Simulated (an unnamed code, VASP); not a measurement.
# Cross-check of B2O3 (Cmc2_1) between VASP and the unnamed code, part 2 of 2

Aim: how closely do two programs agree when they are given the same cell, functional and k mesh? The cell is taken from a series of runs on this material, whose earlier steps may have relaxed, scaled, displaced or heated it; both programs get it as it stands.

VASP 6.6.1 and the unnamed code.

So far. Step 2 (VASP: single point, PBE0 form with 20 % exact exchange): The run ends at a pressure of 2.19 GPa, with forces up to 0.22 eV/Å.

### Step 3. The unnamed code: single point, PBE0 form with 20 % exact exchange

Level of this step: the unnamed code beside VASP: Kohn-Sham DFT, plane waves, PBE0 form with 20 % exact exchange (unnamed code).

The unnamed code runs on its PAW soft_1 files.

The same cell, functional and mesh now go to the unnamed code.

input.yaml

```yaml
crystal:
  lattice:
    - [3.91218343, -2.311757205, 0.0]
    - [3.91218343, 2.311757205, 0.0]
    - [0.0, 0.0, 4.133926875]
  atoms:
    - { symbol: B, position: [0.009604398025306, 0.3224748617178, 0.5675416579143] }
    - { symbol: B, position: [0.9903956019747, 0.6775251382822, 0.06754165791431] }
    - { symbol: B, position: [0.3224748617178, 0.009604398025306, 0.06754165791431] }
    - { symbol: B, position: [0.6775251382822, 0.9903956019747, 0.5675416579143] }
    - { symbol: O, position: [0.7643054539028, 0.2356945460972, 0.5069587572571] }
    - { symbol: O, position: [0.2356945460972, 0.7643054539028, 0.006958757257141] }
    - { symbol: O, position: [0.9156720153875, 0.658601844111, 0.4152804634571] }
    - { symbol: O, position: [0.08432798461254, 0.341398155889, 0.9152804634571] }
    - { symbol: O, position: [0.658601844111, 0.9156720153875, 0.9152804634571] }
    - { symbol: O, position: [0.341398155889, 0.08432798461254, 0.4152804634571] }
basis:
  ecutwfc: 420.0
  ecutrho_ratio: 4
  xc_grid: 2
  fft_grid_basis: typed
  precision: f64
kpoints:
  mp_grid: { grid: [2, 2, 2] }
  band_path: { path: [VBM, CBM], npoints: 1 }
hamiltonian:
  xc: { preset: pbe0, exx: 0.2 }
  pseudopotentials:
    kind: paw
    paw: { folder: soft_1, B: "soft_1/B.paw", O: "soft_1/O.paw" }
scf:
  max_iter: 80
  occupations: { method: fixed }
output:
  forces: true
checkpoint:
  write: "../host.hyb2.run"
  compress: false
  write_wavefunctions: true
  write_every: 100000
```

Started as:

```console
$ dft run input.yaml --threads 8 --pin off --max-ram 17899MiB --backend cpu --events-out ev --progress --plain --runs-dir out
```

Numbers of over 12 decimals in the logs are rounded to 6 here.

What it wrote:

```text
Engine: dft, aarch64-unknown-linux-gnu
Pseudopotentials: kind: paw
Pseudopotential: B, paw, valence charge 3, recommended cutoff 420 eV (normal), soft_1/B.paw
Pseudopotential: O, paw, valence charge 6, recommended cutoff 420 eV (normal), soft_1/O.paw
Functional definition: unnamed
  parameter a_1 = 0.2
  exchange = (1 - a_1)*pbe_x + a_1*exact_x
  correlation = pbe_c
davidson cushion auto → on  (no smearing: the cushion is to keep the highest requested band from converging to the state above it; pin scf.eigensolver.cushion to override)
Crystal: 10 atoms, lattice volume = 74.775 Å³
Basis set: ecut = 420 eV, 1467 PW (Γ), exchange–correlation on 64×64×60 points (8 copies of the dense FFT grid, shifted against one another)
Bands: 34, of which v1, the nominal top of the filled ones, is band 24 counted from 1 (23 counted from 0)
Symmetry: 4 space group operations
Space group: Cmc21 (ITA 36), of the structure as read, at distance tolerance 4.2e-5 Å
k-points: 6 of 8
Non-local potential: B, projectors of the file, l = 0: 2, l = 1: 2, l = 2: 1
Non-local potential: O, projectors of the file, l = 0: 2, l = 1: 2, l = 2: 1
PAW form: soft (Blöchl's): semilocal exchange-correlation on the pseudo side does not see the compensation charge
PAW frozen core: B, regenerated for the run's functional, and the local potential with it (the file was generated under x = pbe(κ = 0.804, μ = 0.219515), c = pbe(β = 0.066725))
PAW frozen core: O, regenerated for the run's functional, and the local potential with it (the file was generated under x = pbe(κ = 0.804, μ = 0.219515), c = pbe(β = 0.066725))
PAW one-centre angular grid: B, 110 points (default); XC on 64 Gauss nodes
PAW one-centre angular grid: O, 110 points (default); XC on 64 Gauss nodes
Initial density: superposition of atomic densities (chi_scale 0.1, normalization cell, long waves kept (reshape's long-wave potential 0.02 eV rms))
Initial wavefunctions: pseudopotential atomic-orbital guess
Functional: x = pbe(κ = 0.804, μ = 0.219515), c = pbe(β = 0.066725), warm-up for x = 0.8 pbe(κ = 0.804, μ = 0.219515) + 0.2 exact, c = pbe(β = 0.066725)
SCF iter   1: F=—  HF=-4039.835735 eV  |F-HF|=—  |Δ(HF+E_count)|=         —  Δρ=1.40e-1  dr2=1.11e1  ethr=1.00e-1  ⟨swp⟩=4.5  Hψ=739  notcnv=0
preconditioner: auto → none  [insulator: Δε(μ)=9.806 eV  Ē_g=20.357 eV  n_scr=20 (ndim 8)  ℏωp=29.8 eV  f_vac=0.011]
SCF iter   2: F=—  HF=-4036.968387 eV  |F-HF|=—  |Δ(HF+E_count)|=    2.87e0  Δρ=6.09e-2  dr2=1.16e0  ethr=2.32e-2  ⟨swp⟩=3.0  Hψ=547  notcnv=0
SCF iter   3: F=—  HF=-4036.773151 eV  |F-HF|=—  |Δ(HF+E_count)|=   1.95e-1  Δρ=2.26e-2  dr2=1.80e-1  ethr=2.42e-3  ⟨swp⟩=3.2  Hψ=528  notcnv=0  defer=1
SCF iter   4: F=—  HF=-4036.812022 eV  |F-HF|=—  |Δ(HF+E_count)|=   3.89e-2  Δρ=1.14e-2  dr2=6.72e-2  ethr=3.74e-4  ⟨swp⟩=3.2  Hψ=538  notcnv=0
iter 5 solved again at ethr=3.58e-6 eV; its pass at ethr=1.40e-4 eV (dr2=1.72e-3 eV) is discarded
SCF iter   5: F=-4036.800236 eV  HF=-4036.800235 eV  |F-HF|=1.47e-6  |Δ(HF+E_count)|=   1.18e-2  Δρ=1.91e-3  dr2=1.59e-3  ethr=3.58e-6  ⟨swp⟩=4.0  Hψ=1077  notcnv=0
SCF 1 stopped early in 5 iterations: F = -4036.800236 eV  dr2 = 1.59e-3
  greatest PAW one-centre occupation: 0.860 electrons in one spin orbital (limit 2), on the O atom at site 5 (counted from 0), in its partial waves of l = 0
Initial density: handed on by an earlier stage of this run
Initial wavefunctions: those handed on with the density
Functional: x = 0.8 pbe(κ = 0.804, μ = 0.219515) + 0.2 exact, c = pbe(β = 0.066725)
Frozen-core exchange: fock
SCF iter   1: F=—  HF=-4037.370083 eV  |F-HF|=—  |Δ(HF+E_count)|=         —  Δρ=9.18e-3  dr2=4.20e-2  ethr=3.32e-5  ⟨swp⟩=6.7  Hψ=905  notcnv=0
preconditioner: auto → none  [insulator: Δε(μ)=10.844 eV  Ē_g=22.511 eV  n_scr=20 (ndim 8)  ℏωp=29.8 eV  f_vac=0.057]
SCF iter   2: F=—  HF=-4037.357114 eV  |F-HF|=—  |Δ(HF+E_count)|=   1.30e-2  Δρ=4.13e-3  dr2=5.58e-3  ethr=3.32e-5  ⟨swp⟩=3.0  Hψ=547  notcnv=0
SCF iter   3: F=—  HF=-4037.365186 eV  |F-HF|=—  |Δ(HF+E_count)|=   8.07e-3  Δρ=6.67e-4  dr2=2.91e-4  ethr=9.86e-6  ⟨swp⟩=3.5  Hψ=515  notcnv=0
SCF iter   4: F=—  HF=-4037.365127 eV  |F-HF|=—  |Δ(HF+E_count)|=   5.94e-5  Δρ=5.28e-5  dr2=1.04e-5  ethr=5.08e-7  ⟨swp⟩=3.5  Hψ=608  notcnv=0
SCF iter   5: F=—  HF=-4037.365224 eV  |F-HF|=—  |Δ(HF+E_count)|=   9.75e-5  Δρ=1.04e-4  dr2=5.35e-6  ethr=3.81e-9  ⟨swp⟩=6.0  Hψ=868  notcnv=0  defer=3
SCF iter   6: F=-4037.365222 eV  HF=-4037.365222 eV  |F-HF|=6.26e-7  |Δ(HF+E_count)|=   1.72e-6  Δρ=1.16e-5  dr2=1.92e-7  ethr=3.81e-9  ⟨swp⟩=3.8  Hψ=644  notcnv=0
SCF 2 stopped early in 6 iterations: F = -4037.365222 eV  dr2 = 1.92e-7
  Residual-converged pass: ⟨swp⟩=3.0  Hψ=505  notcnv=0  max |occ|·‖R‖ = 6.6e-6 eV (tolerance 6.7e-6 eV)  dr2=1.89e-7  dr2_onsite=2.76e-9  max |Δocc| = 0.0e0
  greatest PAW one-centre occupation: 0.863 electrons in one spin orbital (limit 2), on the O atom at site 5 (counted from 0), in its partial waves of l = 0
hybrid outer 1: dexx = +1.055e-2 eV, tail = 1.61e-5 eV
Frozen-core exchange: fock
SCF iter   1: F=—  HF=-4037.365418 eV  |F-HF|=—  |Δ(HF+E_count)|=         —  Δρ=3.82e-5  dr2=5.03e-7  ethr=1.67e-7  ⟨swp⟩=4.3  Hψ=513  notcnv=0
preconditioner: auto → none  [insulator: Δε(μ)=10.862 eV  Ē_g=22.487 eV  n_scr=20 (ndim 8)  ℏωp=29.8 eV  f_vac=0.062]
SCF iter   2: F=—  HF=-4037.365418 eV  |F-HF|=—  |Δ(HF+E_count)|=   1.91e-7  Δρ=1.56e-5  dr2=9.38e-8  ethr=8.47e-10  ⟨swp⟩=4.7  Hψ=759  notcnv=0
SCF iter   3: F=—  HF=-4037.365418 eV  |F-HF|=—  |Δ(HF+E_count)|=   1.46e-7  Δρ=6.86e-6  dr2=1.60e-8  ethr=1.63e-10  ⟨swp⟩=5.3  Hψ=664  notcnv=0  defer=3
SCF iter   4: F=-4037.365418 eV  HF=-4037.365418 eV  |F-HF|=8.92e-10  |Δ(HF+E_count)|=   5.42e-9  Δρ=1.79e-6  dr2=1.31e-9  ethr=3.09e-11  ⟨swp⟩=3.0  Hψ=465  notcnv=0
SCF 3 converged in 4 iterations: F = -4037.365418 eV  dr2 = 1.31e-9
  Residual-converged pass: ⟨swp⟩=3.0  Hψ=497  notcnv=0  max |occ|·‖R‖ = 7.9e-7 eV (tolerance 9.9e-7 eV)  dr2=1.24e-9  dr2_onsite=1.34e-10  max |Δocc| = 0.0e0
hybrid outer 2: dexx = +1.962e-7 eV, tail = 6.27e-9 eV, Δε = 1.05e-3 eV (about 2.31e-5 eV left of the loop's levels), ΔF = 1.69e-3 eV/Å (tail 1.52e-4)
NSCF: frozen V_eff on 52 k-points
NSCF: frozen V_eff on 52 k-points
[...]
hybrid SCF converged: 2 outer / 10 inner (+5 warm-up), last move |dexx| = 1.96e-7 eV, tail = 6.27e-9 eV
Stability not checked: this state was not tested for a lower state beside it, because the functional holds exact exchange (a hybrid, or Hartree-Fock), whose exchange loop this test does not read (fock_operator; see scf.lower_state_search)
Free energy (F): -4037.365418 eV
Frozen-core exchange: fock
Harris-Foulkes:  -4037.365418 eV  (|F-HF|=8.92e-10)
Internal energy: -4037.365418 eV  (E = F + TS)
E sigma→0 (E₀):  -4037.365418 eV
Fermi energy:    4.382643 eV
--- Per-component energies (eV) ---
  E_band       = -201.399425
  E_kinetic    = 1233.049935
  E_local      = -2443.198100  (includes V_loc(G=0)·N_el)
  E_nonlocal   = 343.461749
  E_hartree    = 869.025118
  E_xc         = -458.816542
  E_vxc        = -574.886580  (∫ρ·V_xc dr)
  E_exx        = -128.996255  (= α·E_x^exact, valence–valence)
  E_paw        = -1269.648771  (= ΣΔE_a)
  E_vpaw       = -239.890049  (= ΣTr[D̂ρ^β])
  E_aug_tail   = 0.004909  (compensation charges beyond the density's cutoff)
  E_ewald      = -2182.084932
  E_core_change = -0.162535  (= ΣΔE_core)
  E_smearing   = -0.000000  (= −TS)
  E_closure    = 0.000004  (closes the sum)
  Σ components = -4037.365418   (vs F -4037.365418, Δ=4.55e-13)
--- Forces (eV/Å), atoms counted from 1 ---
  atom   1  B      0.00165722     0.00699397     0.00563083
  atom   2  B     -0.00165722    -0.00699397     0.00563083
  atom   3  B      0.00165722    -0.00699397     0.00563083
  atom   4  B     -0.00165722     0.00699397     0.00563083
  atom   5  O      0.00000000     0.18783629    -0.10004036
  atom   6  O      0.00000000    -0.18783629    -0.10004036
  atom   7  O      0.04363193    -0.04370557     0.04437148
  atom   8  O     -0.04363193     0.04370557     0.04437148
  atom   9  O      0.04363193     0.04370557     0.04437148
  atom  10  O     -0.04363193    -0.04370557     0.04437148
  max |Σ_I F_I| component: 7.15e-5 eV/Å
--- Band table (eV; the first three rows and the last of 6) ---
  k-point 0: bands = [... 20 lower, 3.0416, 3.8077, 4.2089, 4.2571, 15.2444, 16.1249, 16.6699, 17.4577, ... 2 higher]
  k-point 1: bands = [... 20 lower, 3.6431, 3.6431, 4.3826, 4.3826, 15.7590, 15.7590, 17.5231, 17.5231, ... 2 higher]
  k-point 2: bands = [... 20 lower, 3.0093, 3.6946, 4.0186, 4.1431, 16.5097, 16.5250, 16.7541, 17.3893, ... 2 higher]
  k-point 5: bands = [... 20 lower, 3.0502, 3.0502, 3.9180, 3.9180, 16.2802, 16.2802, 16.4959, 16.4959, ... 2 higher]
  guard bands above this table: 4 of the run's 34 bands. The solve was not asked for them (output.publish_guard_bands: true or output.eigenvalues: true publishes all)
```

The job ended after 2.1 min (8 threads of Arm Neoverse V2, shared host; peak memory 0.58 GiB).

### Step 4. Differences

Known differences besides the potentials themselves: exact exchange at q = 0 is treated differently, which shows on coarse meshes; VASP keeps PBE cores, the unnamed code makes them for the functional; fixed occupations in the unnamed code, narrow Gaussian smearing in VASP; the cutoff is 420 eV in the unnamed code and 520 eV in VASP; VASP takes a coarser grid for exact exchange (PRECFOCK = Fast). Total energies have different zeros and are not compared.

Compared:

```
              quantity  unnamed   VASP  difference
gap on the k mesh (eV)  10.862  10.889      -0.027
```

Forces (eV/Å; atoms numbered as in POSCAR):

```
atom        unnamed x, y, z            VASP x, y, z
  B1    0.002, 0.007, 0.006    0.029, 0.030, -0.004
  B2  -0.002, -0.007, 0.006  -0.029, -0.030, -0.004
  B3   0.002, -0.007, 0.006   0.029, -0.030, -0.004
  B4   -0.002, 0.007, 0.006   -0.029, 0.030, -0.004
  O5   0.000, 0.188, -0.100    0.000, 0.192, -0.108
  O6  0.000, -0.188, -0.100   0.000, -0.192, -0.108
  O7   0.044, -0.044, 0.044    0.040, -0.046, 0.058
  O8   -0.044, 0.044, 0.044    -0.040, 0.046, 0.058
  O9    0.044, 0.044, 0.044     0.040, 0.046, 0.058
 O10  -0.044, -0.044, 0.044   -0.040, -0.046, 0.058
```

The forces differ by 15 meV/Å r.m.s., which is 21.9 % of the r.m.s. force of 0.066 eV/Å (both taken over all components). A gap on the mesh is an upper bound, since the band edges may lie between its points.

### Step 5. Results

| Item | Value |
| --- | --- |
| r.m.s. force difference (single point, PBE0 form with 20 % exact exchange) | 15 meV/Å |

What this shows: The r.m.s. force difference is 15 meV/Å (single point, PBE0 form with 20 % exact exchange), beyond the 12 meV/Å picked in this series as the mark of a large difference. What causes the difference of the single point, PBE0 form with 20 % exact exchange pair stays open here. How closely two codes agree says nothing of how well the functional describes the real material.

[Lines on the potential files, build, host, timing and source positions are cut from VASP's logs without a mark.]

[Logs are printed without paths, hosts, clocks, repeated set-up lines and the standing remarks that a program may print on its own settings, such as how far it seeks lower states.]

[Hosts, paths, dates, database ids (printed as entryN), source tags and the programs' standing remarks are cut or masked in the printed files.]

[VASP runs that did not converge can be left out without a line of their own.]
